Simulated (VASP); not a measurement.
# TiTeSe (P3m1) in VASP: single point with PBEsol

Aim: the single point of TiTeSe with PBEsol.

Program: VASP 6.6.1. These are calculated values, not measurements. Logs are shortened: lines on timing, memory, paths and dates and some standing lists are left out, and cuts for length are marked.

## Step 1: The cell of the first run

Symmetry: P3m1, No. 156, trigonal system. Conventional cell: a = 3.685 Å, b = 3.685 Å, c = 6.635 Å, α = 90.00°, β = 90.00°, γ = 120.00°. Within 3.4 Å of Ti (site symmetry 3m) lie 3 Se at 2.54 Å and 3 Te at 2.79 Å. Te (site symmetry 3m) has 3 Ti at 2.79 Å and 6 Te at 3.69 Å and 6 Se at 3.84 to 4.04 Å within 4.1 Å. Se (site symmetry 3m) has 3 Ti at 2.54 Å within 3.4 Å.

## Step 2: Single point, PBEsol

The input, INCAR:

```
SYSTEM = TiTeSe
PREC = Accurate
ENCUT = 500
EDIFF = 1E-6
ISMEAR = -1
SIGMA = 0.1
LREAL = .False.
LASPH = .True.
NELM = 120
ALGO = Normal
ISIF = 2
LWAVE = .False.
LCHARG = .False.
GGA = PS
NBANDS = 19
GGA_COMPAT = .False.
```

The input, KPOINTS:

```
regular mesh
0
Gamma
  6 6 2
  0 0 0
```

The input, POSCAR:

```
TiTeSe
1.0
    3.6851280000      0.0000000000      0.0000000000
   -1.8425640000      3.1914144642      0.0000000000
    0.0000000000      0.0000000000      6.6347510000
Ti Te Se
1 1 1
Direct
    0.0000000000      0.0000000000      0.9787150000
    0.6666666667      0.3333333333      0.2516680000
    0.3333333333      0.6666666667      0.7696180000
```

Potentials or basis: VASP PAW PBE potentials, release 64 (Ti_sv, Te, Se).

On the command line:

```
$ cat potpaw_PBE.64/Ti_sv/POTCAR potpaw_PBE.64/Te/POTCAR potpaw_PBE.64/Se/POTCAR > POTCAR
$ mpirun -np 1 vasp_std > vasp.out
```

OUTCAR:

```text
SYSTEM = TiTeSe
   PREC = Accurate
   ENCUT = 500
   EDIFF = 1E-6
   ISMEAR = -1
   LREAL = .False.
   LASPH = .True.
   NELM = 120
   ISIF = 2
   GGA = PS

 ion  position               nearest neighbor table
   1  0.000  0.000  0.979-   3 2.54   3 2.54   3 2.54   2 2.79   2 2.79   2 2.79
   2  0.667  0.333  0.252-   1 2.79   1 2.79   1 2.79
   3  0.333  0.667  0.770-   1 2.54   1 2.54   1 2.54

  LATTYP: Found a hexagonal cell.
 ALAT       =     3.6851280000
 C/A-ratio  =     1.8004126315

  Lattice vectors:

 A1 = (   3.6851280000,   0.0000000000,   0.0000000000)
 A2 = (  -1.8425640000,   3.1914144642,   0.0000000000)
 A3 = (   0.0000000000,   0.0000000000,   6.6347510000)

Analysis of symmetry for initial positions (statically):
=====================================================================
 Subroutine PRICEL returns:
 Original cell was already a primitive cell.

 Routine SETGRP: Setting up the symmetry group for a
 hexagonal supercell.

 Subroutine GETGRP returns: Found  6 space group operations
 (whereof  6 operations were pure point group operations)
 out of a pool of 24 trial point group operations.

The static configuration has the point symmetry C_3v.

Analysis of symmetry for dynamics (positions and initial velocities):
=====================================================================
 Subroutine PRICEL returns:
 Original cell was already a primitive cell.

 Routine SETGRP: Setting up the symmetry group for a
 hexagonal supercell.

 Subroutine GETGRP returns: Found  6 space group operations
 (whereof  6 operations were pure point group operations)
 out of a pool of 24 trial point group operations.

The dynamic configuration has the point symmetry C_3v.

 Subroutine INISYM returns: Found  6 space group operations
 (whereof  6 operations are pure point group operations),
 and found     1 'primitive' translations

----------------------------------------------------------------------------------------

                                     Primitive cell

  volume of cell :      78.0298

  direct lattice vectors                    reciprocal lattice vectors
     3.685128000  0.000000000  0.000000000     0.271360995  0.156670343  0.000000000
    -1.842564000  3.191414464  0.000000000     0.000000000  0.313340687  0.000000000
     0.000000000  0.000000000  6.634751000     0.000000000  0.000000000  0.150721557

  length of vectors
     3.685128000  3.685128000  6.634751000     0.313340687  0.313340687  0.150721557

  position of ions in fractional coordinates (direct lattice)
     0.000000000  0.000000000  0.978715000
     0.666666667  0.333333333  0.251668000
     0.333333333  0.666666667  0.769618000

  ion indices of the primitive-cell ions
   primitive index   ion index
                 1           1
                 2           2
                 3           3

----------------------------------------------------------------------------------------

 KPOINTS: regular mesh

Automatic generation of k-mesh.
 Grid dimensions read from file:
 generate k-points for:    6    6    2

 Generating k-lattice:

  Cartesian coordinates                     Fractional coordinates (reciprocal lattice)
     0.045226832  0.026111724  0.000000000     0.166666667 -0.000000000  0.000000000
     0.000000000  0.052223448  0.000000000     0.000000000  0.166666667  0.000000000
     0.000000000  0.000000000  0.075360778     0.000000000  0.000000000  0.500000000

  Length of vectors
     0.052223448  0.052223448  0.075360778

  Shift w.r.t. Gamma in fractional coordinates (k-lattice)
     0.000000000  0.000000000  0.000000000

 Subroutine IBZKPT returns following result:
 ===========================================

 Found     14 irreducible k-points:

 Following reciprocal coordinates:
            Coordinates               Weight
  0.000000  0.000000  0.000000      1.000000
  0.166667  0.000000  0.000000      6.000000
  0.333333 -0.000000  0.000000      6.000000
  0.500000 -0.000000  0.000000      3.000000
  0.166667  0.166667  0.000000      6.000000
  0.333333  0.166667  0.000000     12.000000
  0.333333  0.333333  0.000000      2.000000
  0.000000  0.000000  0.500000      1.000000
  0.166667  0.000000  0.500000      6.000000
  0.333333 -0.000000  0.500000      6.000000
  0.500000 -0.000000  0.500000      3.000000
  0.166667  0.166667  0.500000      6.000000
  0.333333  0.166667  0.500000     12.000000
  0.333333  0.333333  0.500000      2.000000
   k-points           NKPTS =     14   k-points in BZ     NKDIM =     14   number of bands    NBANDS=     19
   number of dos      NEDOS =    301   number of ions     NIONS =      3
   total plane-waves  NPLWV =  37632
   dimension x,y,z NGX =    28 NGY =   28 NGZ =   48
   dimension x,y,z NGXF=    56 NGYF=   56 NGZF=   96
   ions per type =               1   1   1
   NGX,Y,Z   is equivalent  to a cutoff of  12.63, 12.63, 12.03 a.u.
   NGXF,Y,Z  is equivalent  to a cutoff of  25.26, 25.26, 24.05 a.u.
 SYSTEM =  TiTeSe
   PREC   = accura    normal or accurate (medium, high low for compatibility)
   ISTART =      0    job   : 0-new  1-cont  2-samecut
   ICHARG =      2    charge: 1-file 2-atom 10-const
   ISPIN  =      1    spin polarized calculation?
   LNONCOLLINEAR =      F non collinear calculations
   LSORBIT =      F    spin-orbit coupling
   LASPH  =      T    aspherical Exc in radial PAW
   ENCUT  =  500.0 eV  36.75 Ry    6.06 a.u.   6.72  6.72 12.10*2*pi/ulx,y,z
   NELM   =    120;   NELMIN=  2; NELMDL= -5     # of ELM steps
   EDIFF  = 0.1E-05   stopping-criterion for ELM
   LREAL  =      F    real-space projection
   EDIFFG = 0.1E-04   stopping-criterion for IOM
   NSW    =      0    number of steps for IOM
   IBRION =     -1    ionic relax: 0-MD 1-quasi-New 2-CG
   NFREE  =      0    steps in history (QN), initial steepest desc. (CG)
   ISIF   =      2    stress and relaxation
   ISYM   =      2    0-nonsym 1-usesym 2-fastsym
   POTIM  = 0.5000    time-step for ionic-motion
   TEBEG  =    0.0;   TEEND  =   0.0 temperature during run
   PSTRESS=    0.0 pullay stress
   NELECT =      24.0000    total number of electrons
   NUPDOWN=      -1.0000    fix difference up-down
   EMIN   =  10.00;   EMAX   =-10.00  energy-range for DOS
   EFERMI =   0.00;   METHOD = LEGACY
   ISMEAR =    -1;   SIGMA  =   0.10  broadening in eV -4-tet -1-fermi 0-gaus
   EFERMI_NEDOS =   21; number of points for ismear=-14 and -15
   IALGO  =     38    algorithm
   IMIX   =      4    mixing-type and parameters
     AMIX     =   0.40;   BMIX     =  1.00
     AMIX_MAG =   1.60;   BMIX_MAG =  1.00
  volume/ion in A,a.u.               =      26.01       175.52
  Fermi-wavevector in a.u.,A,eV,Ry     =   1.105075  2.088289 16.615310  1.221191
  Thomas-Fermi vector in A             =   2.241557
   LORBIT       =      0    0 simple, 1 ext, 2 COOP (PROOUT), +10 PAW based schemes
   GGA     = PS    functional components
   LHFCALC =     F    Hartree Fock is set to
   AEXX    =    0.0000 exact exchange contribution
   IVDW    =     0    specifies the selected vdW correction
   LEPSILON=     F    determine dielectric tensor
   LRPA    =     F    only Hartree local field effects (RPA)
 non-spin polarized calculation
  energy-cutoff  :      500.00
  volume of cell :       78.03
 maximum number of plane-waves:      2005
 NGX is ok and might be reduce to    28
   NGX = 13   NGY = 13   NGZ = 25

 number of electron      24.0000003 magnetization

 Free energy of the ion-electron system (eV)
  ---------------------------------------------------
  ext. energy  EPLUGINS =         0.00000000
  ---------------------------------------------------
  free energy    TOTEN  =       -18.47013242 eV

  energy without entropy =      -18.43143309  energy(sigma->0) =      -18.45078275

 E-fermi :   5.0453     XC(G=0):  -9.6553

 val. band max:        5.0085233339   @ k =   0.5000  -0.0000   0.5000
 cond. band min:       5.1640308039   @ k =   0.3333  -0.0000   0.5000
 fundamental gap:      0.1555074700
 Fermi energy:         5.0453079167

 k-point     1 :       0.0000    0.0000    0.0000
  band No.  band energies     occupation
      1     -52.2986      2.00000
      2     -28.6409      2.00000
      3     -28.6409      2.00000
      4     -28.6166      2.00000
      5      -8.3661      2.00000
      6      -6.4315      2.00000
[... 11 lines left out ...]
     18       9.5880      0.00000
     19      11.1242      0.00000

 k-point     2 :       0.1667    0.0000    0.0000
  band No.  band energies     occupation
      1     -52.2974      2.00000
      2     -28.6557      2.00000
      3     -28.6443      2.00000
      4     -28.6133      2.00000
      5      -8.1563      2.00000
      6      -6.2237      2.00000
[... 11 lines left out ...]
     18      10.7957      0.00000
     19      11.9425      0.00000

 k-point     3 :       0.3333   -0.0000    0.0000
  band No.  band energies     occupation
      1     -52.2952      2.00000
      2     -28.6849      2.00000
      3     -28.6509      2.00000
      4     -28.6071      2.00000
      5      -7.7064      2.00000
      6      -5.6812      2.00000
[... 11 lines left out ...]
     18      10.7763      0.00000
     19      11.2306      0.00000

 k-point     4 :       0.5000   -0.0000    0.0000
  band No.  band energies     occupation
      1     -52.2941      2.00000
      2     -28.6994      2.00000
      3     -28.6542      2.00000
      4     -28.6039      2.00000
      5      -7.4660      2.00000
      6      -5.2929      2.00000
[... 187 lines left out ...]
     18      11.8711      0.00000
     19      12.1904      0.00000

 k-point    13 :       0.3333    0.1667    0.5000
  band No.  band energies     occupation
      1     -52.2941      2.00000
      2     -28.6918      2.00000
      3     -28.6618      2.00000
      4     -28.6039      2.00000
      5      -7.4689      2.00000
      6      -5.3072      2.00000
[... 11 lines left out ...]
     18      10.4105      0.00000
     19      11.2263      0.00000

 k-point    14 :       0.3333    0.3333    0.5000
  band No.  band energies     occupation
      1     -52.2936      2.00000
      2     -28.6837      2.00000
      3     -28.6789      2.00000
      4     -28.6024      2.00000
      5      -7.3626      2.00000
      6      -5.0668      2.00000
[... 11 lines left out ...]
     18      11.1022      0.00000
     19      11.2508      0.00000

------------------------ aborting loop because EDIFF is reached ----------------------------------------

  FORCE on cell =-STRESS in cart. coord.  units (eV):
  Direction    XX          YY          ZZ          XY          YZ          ZX
  --------------------------------------------------------------------------------------
  -------------------------------------------------------------------------------------
  Total       -1.5442193     -1.5442193     -0.5891939      0.0000000      0.0000000      0.0000000
  in kB      -31.7072919    -31.7072919    -12.0978558      0.0000000      0.0000000      0.0000000
  external PRESSURE =     -25.1708132 kB  Pullay stress =       0.0000000 kB

 VOLUME and BASIS-vectors are now :
 -----------------------------------------------------------------------------
  energy-cutoff  :      500.00
  volume of cell :       78.03
      direct lattice vectors                 reciprocal lattice vectors
     3.685128000  0.000000000  0.000000000     0.271360995  0.156670343  0.000000000
    -1.842564000  3.191414464  0.000000000     0.000000000  0.313340687  0.000000000
     0.000000000  0.000000000  6.634751000     0.000000000  0.000000000  0.150721557

 POSITION                                       TOTAL-FORCE (eV/Angst)
 -----------------------------------------------------------------------------------
      0.00000      0.00000      6.49353        -0.000000     -0.000000     -0.141608
      1.84256      1.06380      1.66975         0.000000     -0.000000      0.042623
     -0.00000      2.12761      5.10622         0.000000      0.000000      0.098985
 -----------------------------------------------------------------------------------
    total drift:                                0.000000     -0.000000      0.000327

  FREE ENERGIE OF THE ION-ELECTRON SYSTEM (eV)
  ---------------------------------------------------
  free  energy   TOTEN  =       -18.4701324168 eV

  energy  without entropy=      -18.4314330910  energy(sigma->0) =      -18.45078275
```

It took 26 s on 1 thread of Intel Xeon Platinum 8259CL at 2.50GHz (Skylake/Cascade Lake), shared host; peak memory 0.19 GiB.

Results:

- Free energy: -18.4701 eV
- Pressure: -2.5 GPa
- Largest force: 0.142 eV/Å
- Band gap on the k mesh: zero (bands 12 and 13 overlap by 0.41 eV)

Forces on the atoms (eV/Å):
```
Ti   0.000  0.000 -0.142
Te   0.000  0.000  0.043
Se   0.000  0.000  0.099
```

Stress tensor (GPa, compression positive):
```
-3.17  0.00  0.00
 0.00 -3.17  0.00
 0.00  0.00 -1.21
```

Caveat: the k points lie up to 0.47 Å⁻¹ apart; the PAW data sets were made with another functional, which shifts forces and pressure a little; spin-orbit coupling is left out, which moves the levels of the heavy elements; this functional lacks dispersion, which binds layers or chains, so the pressure and a relaxed spacing across them are unreliable.

The gap in the log of VASP goes by the Fermi energy; the results here count the filled bands.